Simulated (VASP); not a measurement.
# AlRh (Pm-3m) in VASP: single point with r2SCAN

Aim: the single point of AlRh with r2SCAN.

All numbers are computed with VASP 6.6.1; they aren't measurements. Logs are shortened: lines on timing, memory, paths and dates and some standing lists are left out, and cuts for length are marked.

## Step 1: The cell of the first run

The structure is cubic, space group Pm-3m (No. 221). The conventional cell has a = 2.977 Å, b = 2.977 Å, c = 2.977 Å, α = 90.00°, β = 90.00°, γ = 90.00°. Al (site symmetry m-3m) has 8 Rh at 2.58 Å and 6 Al at 2.98 Å within 3.4 Å. Within 3.4 Å of Rh (site symmetry m-3m) lie 8 Al at 2.58 Å and 6 Rh at 2.98 Å.

## Step 2: Single point, r2SCAN

POSCAR reads:

```
AlRh
1.0
    2.9773224700      0.0000000000      0.0000000000
    0.0000000000      2.9773224700      0.0000000000
    0.0000000000      0.0000000000      2.9773224700
Al Rh
1 1
Direct
    0.0000000000      0.0000000000      0.0000000000
    0.5000000000      0.5000000000      0.5000000000
```

INCAR.step1 reads:

```
SYSTEM = AlRh
PREC = Accurate
ENCUT = 550
ISMEAR = 0
SIGMA = 0.15
LREAL = .FALSE.
LASPH = .TRUE.
NELM = 120
NBANDS = 16
GGA = PE
ALGO = Normal
EDIFF = 1E-5
LWAVE = .TRUE.
LCHARG = .FALSE.
GGA_COMPAT = .FALSE.
```

INCAR.step2 reads:

```
SYSTEM = AlRh
PREC = Accurate
ENCUT = 550
EDIFF = 1E-6
ISMEAR = 0
SIGMA = 0.15
LREAL = .FALSE.
LASPH = .TRUE.
NELM = 120
ALGO = Normal
ISIF = 2
LWAVE = .FALSE.
LCHARG = .FALSE.
METAGGA = R2SCAN
LMIXTAU = .TRUE.
NBANDS = 16
ISTART = 1
GGA_COMPAT = .FALSE.
```

KPOINTS reads:

```
regular mesh
0
G
  18 18 18
  0 0 0
```

Potentials or basis: VASP PAW PBE potentials, release 64 (Al, Rh_pv).

Run with:

```bash
$ cat potpaw_PBE.64/Al/POTCAR potpaw_PBE.64/Rh_pv/POTCAR > POTCAR
$ cp INCAR.step1 INCAR
$ mpirun -np 1 vasp_std > vasp.out
$ cp INCAR.step2 INCAR
$ mpirun -np 1 vasp_std > vasp.out
```

OUTCAR:

```text
SYSTEM = AlRh
   PREC = Accurate
   ENCUT = 550
   EDIFF = 1E-6
   ISMEAR = 0
   LREAL = .FALSE.
   LASPH = .TRUE.
   NELM = 120
   ISIF = 2
   METAGGA = R2SCAN
   ISTART = 1

 ion  position               nearest neighbor table
   1  0.000  0.000  0.000-   2 2.58   2 2.58   2 2.58   2 2.58   2 2.58   2 2.58   2 2.58   2 2.58

   2  0.500  0.500  0.500-   1 2.58   1 2.58   1 2.58   1 2.58   1 2.58   1 2.58   1 2.58   1 2.58

  LATTYP: Found a simple cubic cell.
 ALAT       =     2.9773224700

  Lattice vectors:

 A1 = (   2.9773224700,   0.0000000000,   0.0000000000)
 A2 = (   0.0000000000,   2.9773224700,   0.0000000000)
 A3 = (   0.0000000000,   0.0000000000,   2.9773224700)

Analysis of symmetry for initial positions (statically):
=====================================================================
 Subroutine PRICEL returns:
 Original cell was already a primitive cell.

 Routine SETGRP: Setting up the symmetry group for a
 simple cubic supercell.

 Subroutine GETGRP returns: Found 48 space group operations
 (whereof 48 operations were pure point group operations)
 out of a pool of 48 trial point group operations.

The static configuration has the point symmetry O_h .

Analysis of symmetry for dynamics (positions and initial velocities):
=====================================================================
 Subroutine PRICEL returns:
 Original cell was already a primitive cell.

 Routine SETGRP: Setting up the symmetry group for a
 simple cubic supercell.

 Subroutine GETGRP returns: Found 48 space group operations
 (whereof 48 operations were pure point group operations)
 out of a pool of 48 trial point group operations.

The dynamic configuration has the point symmetry O_h .

 Subroutine INISYM returns: Found 48 space group operations
 (whereof 48 operations are pure point group operations),
 and found     1 'primitive' translations

----------------------------------------------------------------------------------------

                                     Primitive cell

  volume of cell :      26.3923

  direct lattice vectors                    reciprocal lattice vectors
     2.977322470  0.000000000  0.000000000     0.335872251  0.000000000  0.000000000
     0.000000000  2.977322470  0.000000000     0.000000000  0.335872251  0.000000000
     0.000000000  0.000000000  2.977322470     0.000000000  0.000000000  0.335872251

  length of vectors
     2.977322470  2.977322470  2.977322470     0.335872251  0.335872251  0.335872251

[... 81 lines left out ...]
   LREAL  =      F    real-space projection
   EDIFFG = 0.1E-04   stopping-criterion for IOM
   NSW    =      0    number of steps for IOM
   IBRION =     -1    ionic relax: 0-MD 1-quasi-New 2-CG
   NFREE  =      0    steps in history (QN), initial steepest desc. (CG)
   ISIF   =      2    stress and relaxation
   ISYM   =      2    0-nonsym 1-usesym 2-fastsym
   POTIM  = 0.5000    time-step for ionic-motion
   TEBEG  =    0.0;   TEEND  =   0.0 temperature during run
   PSTRESS=    0.0 pullay stress
   NELECT =      18.0000    total number of electrons
   NUPDOWN=      -1.0000    fix difference up-down
   EMIN   =  10.00;   EMAX   =-10.00  energy-range for DOS
   EFERMI =   0.00;   METHOD = LEGACY
   ISMEAR =     0;   SIGMA  =   0.15  broadening in eV -4-tet -1-fermi 0-gaus
   EFERMI_NEDOS =   21; number of points for ismear=-14 and -15
   IALGO  =     38    algorithm
   IMIX   =      4    mixing-type and parameters
     AMIX     =   0.40;   BMIX     =  1.00
     AMIX_MAG =   1.60;   BMIX_MAG =  1.00
  volume/ion in A,a.u.               =      13.20        89.05
  Fermi-wavevector in a.u.,A,eV,Ry     =   1.441030  2.723152 28.253429  2.076568
  Thomas-Fermi vector in A             =   2.559708
   LORBIT       =      0    0 simple, 1 ext, 2 COOP (PROOUT), +10 PAW based schemes
   METAGGA = R2SCAN    functional components
   LHFCALC =     F    Hartree Fock is set to
   AEXX    =    0.0000 exact exchange contribution
   IVDW    =     0    specifies the selected vdW correction
   LEPSILON=     F    determine dielectric tensor
   LRPA    =     F    only Hartree local field effects (RPA)
 non-spin polarized calculation
 Gauss-broadening in eV      SIGMA  =   0.15
  energy-cutoff  :      550.00
  volume of cell :       26.39
 maximum number of plane-waves:       804
 NGX is ok and might be reduce to    24
   NGX = 11   NGY = 11   NGZ = 11

 number of electron      17.9999996 magnetization

 Free energy of the ion-electron system (eV)
  ---------------------------------------------------
  ext. energy  EPLUGINS =         0.00000000
  ---------------------------------------------------
  free energy    TOTEN  =       -33.22344958 eV

  energy without entropy =      -33.21794031  energy(sigma->0) =      -33.22069494

 E-fermi :  11.6315     XC(G=0): -13.6911

 val. band max:       11.6147955955   @ k =   0.5000   0.5000   0.2222
 cond. band min:      11.6368841160   @ k =   0.5000   0.3333   0.0556
 fundamental gap:      0.0220885205
 Fermi energy:        11.6314919981

 k-point     1 :       0.0000    0.0000    0.0000
  band No.  band energies     occupation
      1     -36.6509      2.00000
      2     -36.6509      2.00000
      3     -36.6509      2.00000
      4       0.1714      2.00000
      5       6.3939      2.00000
      6       6.3939      2.00000
[... 433 lines left out ...]
      3     -36.6388      2.00000
      4       2.4474      2.00000
      5       6.2382      2.00000
      6       7.0402      2.00000
[... 8 lines left out ...]
     15      25.6690      0.00000
     16      26.1881      0.00000

 [... further k-points ...]

------------------------ aborting loop because EDIFF is reached ----------------------------------------

  FORCE on cell =-STRESS in cart. coord.  units (eV):
  Direction    XX          YY          ZZ          XY          YZ          ZX
  --------------------------------------------------------------------------------------
  -------------------------------------------------------------------------------------
  Total        0.0222684      0.0222684      0.0222684      0.0000000     -0.0000000      0.0000000
  in kB        1.3518301      1.3518301      1.3518301      0.0000000     -0.0000000      0.0000000
  external PRESSURE =       1.3518301 kB  Pullay stress =       0.0000000 kB

 VOLUME and BASIS-vectors are now :
 -----------------------------------------------------------------------------
  energy-cutoff  :      550.00
  volume of cell :       26.39
      direct lattice vectors                 reciprocal lattice vectors
     2.977322470  0.000000000  0.000000000     0.335872251  0.000000000  0.000000000
     0.000000000  2.977322470  0.000000000     0.000000000  0.335872251  0.000000000
     0.000000000  0.000000000  2.977322470     0.000000000  0.000000000  0.335872251

 POSITION                                       TOTAL-FORCE (eV/Angst)
 -----------------------------------------------------------------------------------
      0.00000      0.00000      0.00000         0.000000      0.000000      0.000000
      1.48866      1.48866      1.48866         0.000000      0.000000      0.000000
 -----------------------------------------------------------------------------------
    total drift:                                0.000000     -0.000000     -0.000000

  FREE ENERGIE OF THE ION-ELECTRON SYSTEM (eV)
  ---------------------------------------------------
  free  energy   TOTEN  =       -33.2234495758 eV

  energy  without entropy=      -33.2179403117  energy(sigma->0) =      -33.22069494
```

OUTCAR.step1:

```text
SYSTEM = AlRh
   PREC = Accurate
   ENCUT = 550
   ISMEAR = 0
   LREAL = .FALSE.
   LASPH = .TRUE.
[... 679 lines left out ...]
      0.00000      0.00000      0.00000         0.000000      0.000000      0.000000
      1.48866      1.48866      1.48866         0.000000      0.000000      0.000000
 -----------------------------------------------------------------------------------
    total drift:                                0.000000     -0.000000     -0.000000

  FREE ENERGIE OF THE ION-ELECTRON SYSTEM (eV)
  ---------------------------------------------------
  free  energy   TOTEN  =       -13.1506603710 eV

  energy  without entropy=      -13.1446146572  energy(sigma->0) =      -13.14763751
```

It took 2.2 min on 1 thread of Intel Xeon Platinum 8488C (Sapphire Rapids), shared host; peak memory 0.22 GiB.

Results:

* Free energy: -33.2234 eV
* Pressure: 0.1 GPa
* Band gap on the k mesh: zero (bands 9 and 10 overlap by 2.97 eV)

Caveat: the PAW data sets were made with another functional, which shifts forces and pressure a little.
